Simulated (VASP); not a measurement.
# Y7LuF24 (a cell with a defect) in VASP: single point with PBEsol

Aim: the single point of Y7LuF24 (a cell with a defect) with PBEsol.

Program: VASP 6.6.1. These are calculated values, not measurements. Logs are shortened: lines on timing, memory, paths and dates and some standing lists are left out, and cuts for length are marked.

### 1 The cell of the first run

The cell holds a defect, 32 atoms: a = 7.692 Å, b = 7.692 Å, c = 8.116 Å, α = 107.81°, β = 107.81°, γ = 110.78°.

### 2 Single point, PBEsol

INCAR

```
SYSTEM = Y7LuF24
PREC = Accurate
ENCUT = 520
EDIFF = 1E-6
ISMEAR = 0
SIGMA = 0.02
LREAL = Auto
LASPH = .TRUE.
NELM = 80
ALGO = Normal
ISIF = 2
LWAVE = .FALSE.
LCHARG = .TRUE.
GGA = PS
LELF = .TRUE.
LVHAR = .TRUE.
NBANDS = 157
```

KPOINTS

```
Automatic mesh
0
Gamma
  2 2 2
  0.5 0.5 0.5
```

POSCAR

```
Y7LuF24
1.0
   -6.3309058234      0.0000000000      4.3691680994
    6.3309058234      0.0000000000      4.3691680994
    0.0000000000      6.8393595732     -4.3691680994
Lu Y F
1 7 24
Direct
    0.5290802928      0.1613210592      0.7501708367
    0.0290068914      0.6609833874      0.7501224332
    0.9100753977      0.7795539850      0.2496670400
    0.4104176837      0.2799748323      0.2505992100
    0.5896329730      0.7223513511      0.7501739463
    0.0907437763      0.2213493338      0.7501444259
    0.9700374086      0.3405088775      0.2488347807
    0.4714294148      0.8418271913      0.2514516708
    0.3243435287      0.4907038040      0.4368763577
    0.8254396685      0.9895111226      0.4377666284
    0.5508003122      0.8909767240      0.5647270106
    0.0524125551      0.3882851678      0.5634766311
    0.7582324943      0.4250461056      0.0604394439
    0.2603902471      0.9262829431      0.0646179775
    0.3637989587      0.1965845810      0.9357481457
    0.8627199986      0.6995913736      0.9372431811
    0.1573814849      0.6808433631      0.2490374009
    0.6584633814      0.1819747849      0.2512237168
    0.9309516936      0.9095481336      0.7501470706
    0.4353052068      0.4074521673      0.7501421587
    0.5672286897      0.5923103047      0.2498200895
    0.0678007923      0.0927496508      0.2504755664
    0.3406633464      0.8189986311      0.7501706588
    0.8382657404      0.3167002247      0.7501873495
    0.1376818272      0.3018483470      0.0624456147
    0.6377557947      0.8039842956      0.0634744939
    0.7362083856      0.0764830468      0.9357460775
    0.2391714447      0.5749703796      0.9367536190
    0.9459038202      0.6118412050      0.4356775569
    0.4480742245      0.1147061459      0.4399283847
    0.1782459327      0.0109964503      0.5644620561
    0.6755537745      0.5124314707      0.5630564738
```

Potentials or basis: VASP PAW PBE potentials, release 64 (Lu, Y_sv, F).

Run with:

```bash
$ cat potpaw_PBE.64/Lu/POTCAR potpaw_PBE.64/Y_sv/POTCAR potpaw_PBE.64/F/POTCAR > POTCAR
$ mpirun -np 1 vasp_std > vasp.out
```

OUTCAR:

```text
SYSTEM = Y7LuF24
   PREC = Accurate
   ENCUT = 520
   EDIFF = 1E-6
   ISMEAR = 0
   LREAL = Auto
   LASPH = .TRUE.
   NELM = 80
   ISIF = 2
   GGA = PS

 ion  position               nearest neighbor table
   1  0.529  0.161  0.750-  24 2.25  20 2.25  11 2.26  27 2.26  31 2.26  15 2.26  30 2.28  13 2.28
                            23 2.52   6 3.56   5 3.57   7 3.83   8 3.83
   2  0.029  0.661  0.750-  23 2.27  16 2.28  32 2.28  12 2.28  28 2.28  19 2.29  29 2.30  14 2.30
                            24 2.53   5 3.57   6 3.58   7 3.84   8 3.84   6 4.17   5 4.17   3 4.32
   3  0.910  0.780  0.250-  22 2.28  29 2.28  10 2.28  26 2.29  17 2.29  13 2.29  16 2.29  31 2.31
                            21 2.52   7 3.57   8 3.58   5 3.84   6 3.84   8 4.17   7 4.18   2 4.32
   4  0.410  0.280  0.251-  21 2.28  14 2.28  25 2.28  18 2.29   9 2.29  30 2.29  32 2.29  15 2.31
                            22 2.51   8 3.57   7 3.58   6 3.84   5 3.84   7 4.17   8 4.18   2 4.33
   5  0.590  0.722  0.750-  16 2.29  32 2.29  23 2.29  11 2.29  27 2.29  20 2.29  26 2.30   9 2.30
                            19 2.51   1 3.57   2 3.57   3 3.84   4 3.84   2 4.17   7 4.32   8 4.32
   6  0.091  0.221  0.750-  19 2.27  28 2.28  12 2.28  15 2.29  31 2.29  25 2.29  10 2.29  24 2.31
                            20 2.53   1 3.56   2 3.58   4 3.84   3 3.84   2 4.17   8 4.33   7 4.33
   7  0.970  0.341  0.249-  18 2.28  29 2.28  22 2.29  25 2.29   9 2.29  13 2.29  27 2.30  12 2.31
                            17 2.50   3 3.57   4 3.58   1 3.83   2 3.84   4 4.17   3 4.18   5 4.32
   8  0.471  0.842  0.251-  14 2.28  17 2.28  21 2.28  10 2.29  26 2.29  30 2.29  11 2.30  28 2.31
                            18 2.50   4 3.57   3 3.58   1 3.83   2 3.84   3 4.17   4 4.18   5 4.32
   9  0.324  0.491  0.437-   4 2.29   7 2.29   5 2.30
  10  0.825  0.990  0.438-   3 2.28   8 2.29   6 2.29
  11  0.551  0.891  0.565-   1 2.26   5 2.29   8 2.30
[... 19 lines left out ...]
  31  0.178  0.011  0.564-   1 2.26   6 2.29   3 2.31
  32  0.676  0.512  0.563-   2 2.28   5 2.29   4 2.29

  LATTYP: Found a face centered orthorhombic cell.
 ALAT       =     8.7383361988
 B/A-ratio  =     1.4489957080
 C/A-ratio  =     1.5653688340

  Lattice vectors:

 A1 = (   6.3309058234,   6.8393595732,   0.0000000000)
 A2 = (   0.0000000000,   6.8393595732,   4.3691680994)
 A3 = (   6.3309058234,   0.0000000000,   4.3691680994)

Analysis of symmetry for initial positions (statically):
=====================================================================
 Subroutine PRICEL returns:
 Original cell was already a primitive cell.

 Routine SETGRP: Setting up the symmetry group for a
 face centered orthorhombic supercell.

 Subroutine GETGRP returns: Found  1 space group operations
 (whereof  1 operations were pure point group operations)
 out of a pool of  8 trial point group operations.

The static configuration has the point symmetry C_1 .

Analysis of symmetry for dynamics (positions and initial velocities):
=====================================================================
 Subroutine PRICEL returns:
[... 165 lines left out ...]
   IALGO  =     38    algorithm
   IMIX   =      4    mixing-type and parameters
     AMIX     =   0.40;   BMIX     =  1.00
     AMIX_MAG =   1.60;   BMIX_MAG =  1.00
  volume/ion in A,a.u.               =      11.82        79.79
  Fermi-wavevector in a.u.,A,eV,Ry     =   1.462939  2.764553 29.119040  2.140189
  Thomas-Fermi vector in A             =   2.579093
   LORBIT       =      0    0 simple, 1 ext, 2 COOP (PROOUT), +10 PAW based schemes
   GGA     = PS    functional components
   LHFCALC =     F    Hartree Fock is set to
   AEXX    =    0.0000 exact exchange contribution
   IVDW    =     0    specifies the selected vdW correction
   LEPSILON=     F    determine dielectric tensor
   LRPA    =     F    only Hartree local field effects (RPA)
 non-spin polarized calculation
 Gauss-broadening in eV      SIGMA  =   0.02
  energy-cutoff  :      520.00
  volume of cell :      378.36
 maximum number of plane-waves:     10206
 NGX is ok and might be reduce to    60
   NGX = 29   NGY = 29   NGZ = 31

 number of electron     270.0000004 magnetization

 Free energy of the ion-electron system (eV)
  ---------------------------------------------------
  ext. energy  EPLUGINS =         0.00000000
  ---------------------------------------------------
  free energy    TOTEN  =      -232.30718198 eV

  energy without entropy =     -232.30718198  energy(sigma->0) =     -232.30718198

 E-fermi :  -0.2745     XC(G=0): -10.9804

 val. band max:       -0.4833344664   @ k =  -0.2500  -0.2500   0.2500
 cond. band min:       7.4542841671   @ k =  -0.2500   0.2500  -0.2500
 fundamental gap:      7.9376186335
 Fermi energy:        -0.2745264760

 k-point     1 :       0.2500    0.2500    0.2500
  band No.  band energies     occupation
      1     -52.4766      2.00000
      2     -39.0826      2.00000
      3     -39.0762      2.00000
      4     -39.0711      2.00000
      5     -39.0642      2.00000
      6     -39.0500      2.00000
[... 589 lines left out ...]
    146       8.1222      0.00000
    147       8.1347      0.00000
 [bands above 147 left out]

------------------------ aborting loop because EDIFF is reached ----------------------------------------

  FORCE on cell =-STRESS in cart. coord.  units (eV):
  Direction    XX          YY          ZZ          XY          YZ          ZX
  --------------------------------------------------------------------------------------
  -------------------------------------------------------------------------------------
  Total       -2.2863747     -2.0449291     -1.4564171      0.0003758     -0.0018072      0.4381651
  in kB       -9.6816181     -8.6592203     -6.1671754      0.0015914     -0.0076524      1.8554034
  external PRESSURE =      -8.1693379 kB  Pullay stress =       0.0000000 kB

 VOLUME and BASIS-vectors are now :
 -----------------------------------------------------------------------------
  energy-cutoff  :      520.00
  volume of cell :      378.36
      direct lattice vectors                 reciprocal lattice vectors
    -6.330905823  0.000000000  4.369168099    -0.078977640  0.073106260  0.114438261
     6.330905823  0.000000000  4.369168099     0.078977640  0.073106260  0.114438261
     0.000000000  6.839359573 -4.369168099     0.000000000  0.146212520  0.000000000

 POSITION                                       TOTAL-FORCE (eV/Angst)
 -----------------------------------------------------------------------------------
     -2.32825      5.13069     -0.26114        -0.003353     -0.001286     -0.011957
      4.00098      5.13036     -0.26273         0.005882      0.001275     -0.016479
     -0.82632      1.70756      6.29144        -0.012034      0.002750      0.001021
     -0.82582      1.71394      1.92153        -0.011661      0.000677     -0.000741
      0.84023      5.13071      2.45464         0.012750     -0.002331     -0.010428
      0.82685      5.13051     -1.91392         0.007347     -0.000604      0.009017
[... 24 lines left out ...]
     -1.05884      3.86056     -1.63940         0.024245     -0.030576     -0.030279
     -1.03271      3.85095      2.73042        -0.005123     -0.004890     -0.002806
 -----------------------------------------------------------------------------------
    total drift:                                0.007912     -0.002504      0.004808

  FREE ENERGIE OF THE ION-ELECTRON SYSTEM (eV)
  ---------------------------------------------------
  free  energy   TOTEN  =      -232.3071819842 eV

  energy  without entropy=     -232.3071819842  energy(sigma->0) =     -232.30718198
```

OSZICAR:

```text
N       E                     dE             d eps       ncg     rms          rms(c)
DAV:   1     0.283600783678E+04    0.28360E+04   -0.14383E+05  1912   0.309E+03
DAV:   2     0.126701488168E+03   -0.27093E+04   -0.25171E+04  1998   0.734E+02
DAV:   3    -0.223699652489E+03   -0.35040E+03   -0.34529E+03  1713   0.194E+02
DAV:   4    -0.252209818163E+03   -0.28510E+02   -0.28401E+02  1608   0.433E+01
DAV:   5    -0.254076890439E+03   -0.18671E+01   -0.18653E+01  2216   0.106E+01    0.811E+01
DAV:   6    -0.232689663799E+03    0.21387E+02   -0.89284E+01  1768   0.317E+01    0.708E+01
DAV:   7    -0.232412743936E+03    0.27692E+00   -0.11248E+01  1872   0.797E+00    0.422E+01
DAV:   8    -0.232358586095E+03    0.54158E-01   -0.21760E+00  1904   0.137E+01    0.318E+00
DAV:   9    -0.232298143083E+03    0.60443E-01   -0.79342E-01  1944   0.843E+00    0.163E+00
DAV:  10    -0.232309075075E+03   -0.10932E-01   -0.12629E-01  1808   0.146E+00    0.542E-01
DAV:  11    -0.232306879901E+03    0.21952E-02   -0.12754E-02  1984   0.917E-01    0.361E-01
DAV:  12    -0.232307175632E+03   -0.29573E-03   -0.59672E-03  1744   0.502E-01    0.184E-01
DAV:  13    -0.232307130300E+03    0.45332E-04   -0.13115E-03  1832   0.231E-01    0.678E-02
DAV:  14    -0.232307176842E+03   -0.46542E-04   -0.23982E-04  1816   0.229E-01    0.344E-02
DAV:  15    -0.232307186162E+03   -0.93200E-05   -0.11896E-04  1896   0.613E-02    0.259E-02
DAV:  16    -0.232307180763E+03    0.53995E-05   -0.29485E-05  1744   0.382E-02    0.617E-03
DAV:  17    -0.232307182149E+03   -0.13861E-05   -0.67942E-06  1472   0.201E-02    0.552E-03
DAV:  18    -0.232307181984E+03    0.16463E-06   -0.81475E-07   912   0.931E-03
   1 F= -.23230718E+03 E0= -.23230718E+03  d E =-.129265E-49
```

stdout:

```text
POSCAR found type information on POSCAR LuY F
 POSCAR found :  3 types and      32 ions
 scaLAPACK will be used
 -----------------------------------------------------------------------------
|                                                                             |
|                                                                             |
|     You enforced a specific xc type in the INCAR file but a different       |
|     I HOPE YOU KNOW WHAT YOU ARE DOING!                                     |
|                                                                             |
 -----------------------------------------------------------------------------

 LDA part: xc-table for (Slater+PW92), standard interpolation
 POSCAR, INCAR and KPOINTS ok, starting setup
 FFT: planning ... GRIDC
 FFT: planning ... GRID_SOFT
 FFT: planning ... GRID
 WAVECAR not read
 entering main loop
```

Wall time 26 min (1 thread of Intel Xeon 8259CL, shared host); peak memory 0.6 GiB.

Results:

| Property | Result |
| --- | --- |
| Free energy | -232.3072 eV |
| Pressure | -0.8 GPa |
| Largest force | 0.052 eV/Å |
| Band gap on the k mesh | 7.94 eV |

Forces in eV/Å, atoms in the order of the input:
```
Lu  -0.003 -0.001 -0.012
Y    0.006  0.001 -0.016
Y   -0.012  0.003  0.001
Y   -0.012  0.001 -0.001
Y    0.013 -0.002 -0.010
Y    0.007 -0.001  0.009
Y    0.000  0.006  0.001
Y    0.002 -0.003 -0.005
F    0.004  0.004  0.004
F    0.004  0.005  0.000
F   -0.037 -0.027  0.001
F   -0.006 -0.005  0.004
F    0.005  0.033  0.011
F    0.001 -0.004 -0.001
F    0.024  0.034 -0.029
F   -0.006  0.006 -0.003
F   -0.008 -0.001 -0.002
F   -0.006  0.001 -0.004
F    0.006 -0.001 -0.001
F    0.047  0.001  0.011
F   -0.006  0.001  0.007
F   -0.004 -0.001  0.002
F   -0.003  0.000 -0.005
F   -0.010  0.001  0.051
F    0.003 -0.004  0.003
F    0.006 -0.006  0.002
F   -0.039  0.024 -0.002
F   -0.005  0.005  0.003
F    0.003  0.004  0.000
F    0.007 -0.036  0.014
F    0.024 -0.031 -0.030
F   -0.005 -0.005 -0.003
```

Levels at points of the mesh, in eV from the valence-band top:
```
           k point  band 132  band 133  band 134  band 135  band 136  band 137  band 138  band 139
(0.25, 0.25, 0.25)     -0.07     -0.04     -0.03     -0.02      8.06      8.08      8.12      8.19
```

Caveat: the PAW data sets were made with another functional, which shifts forces and pressure a little; spin-orbit coupling is left out, which moves the levels of the heavy elements.
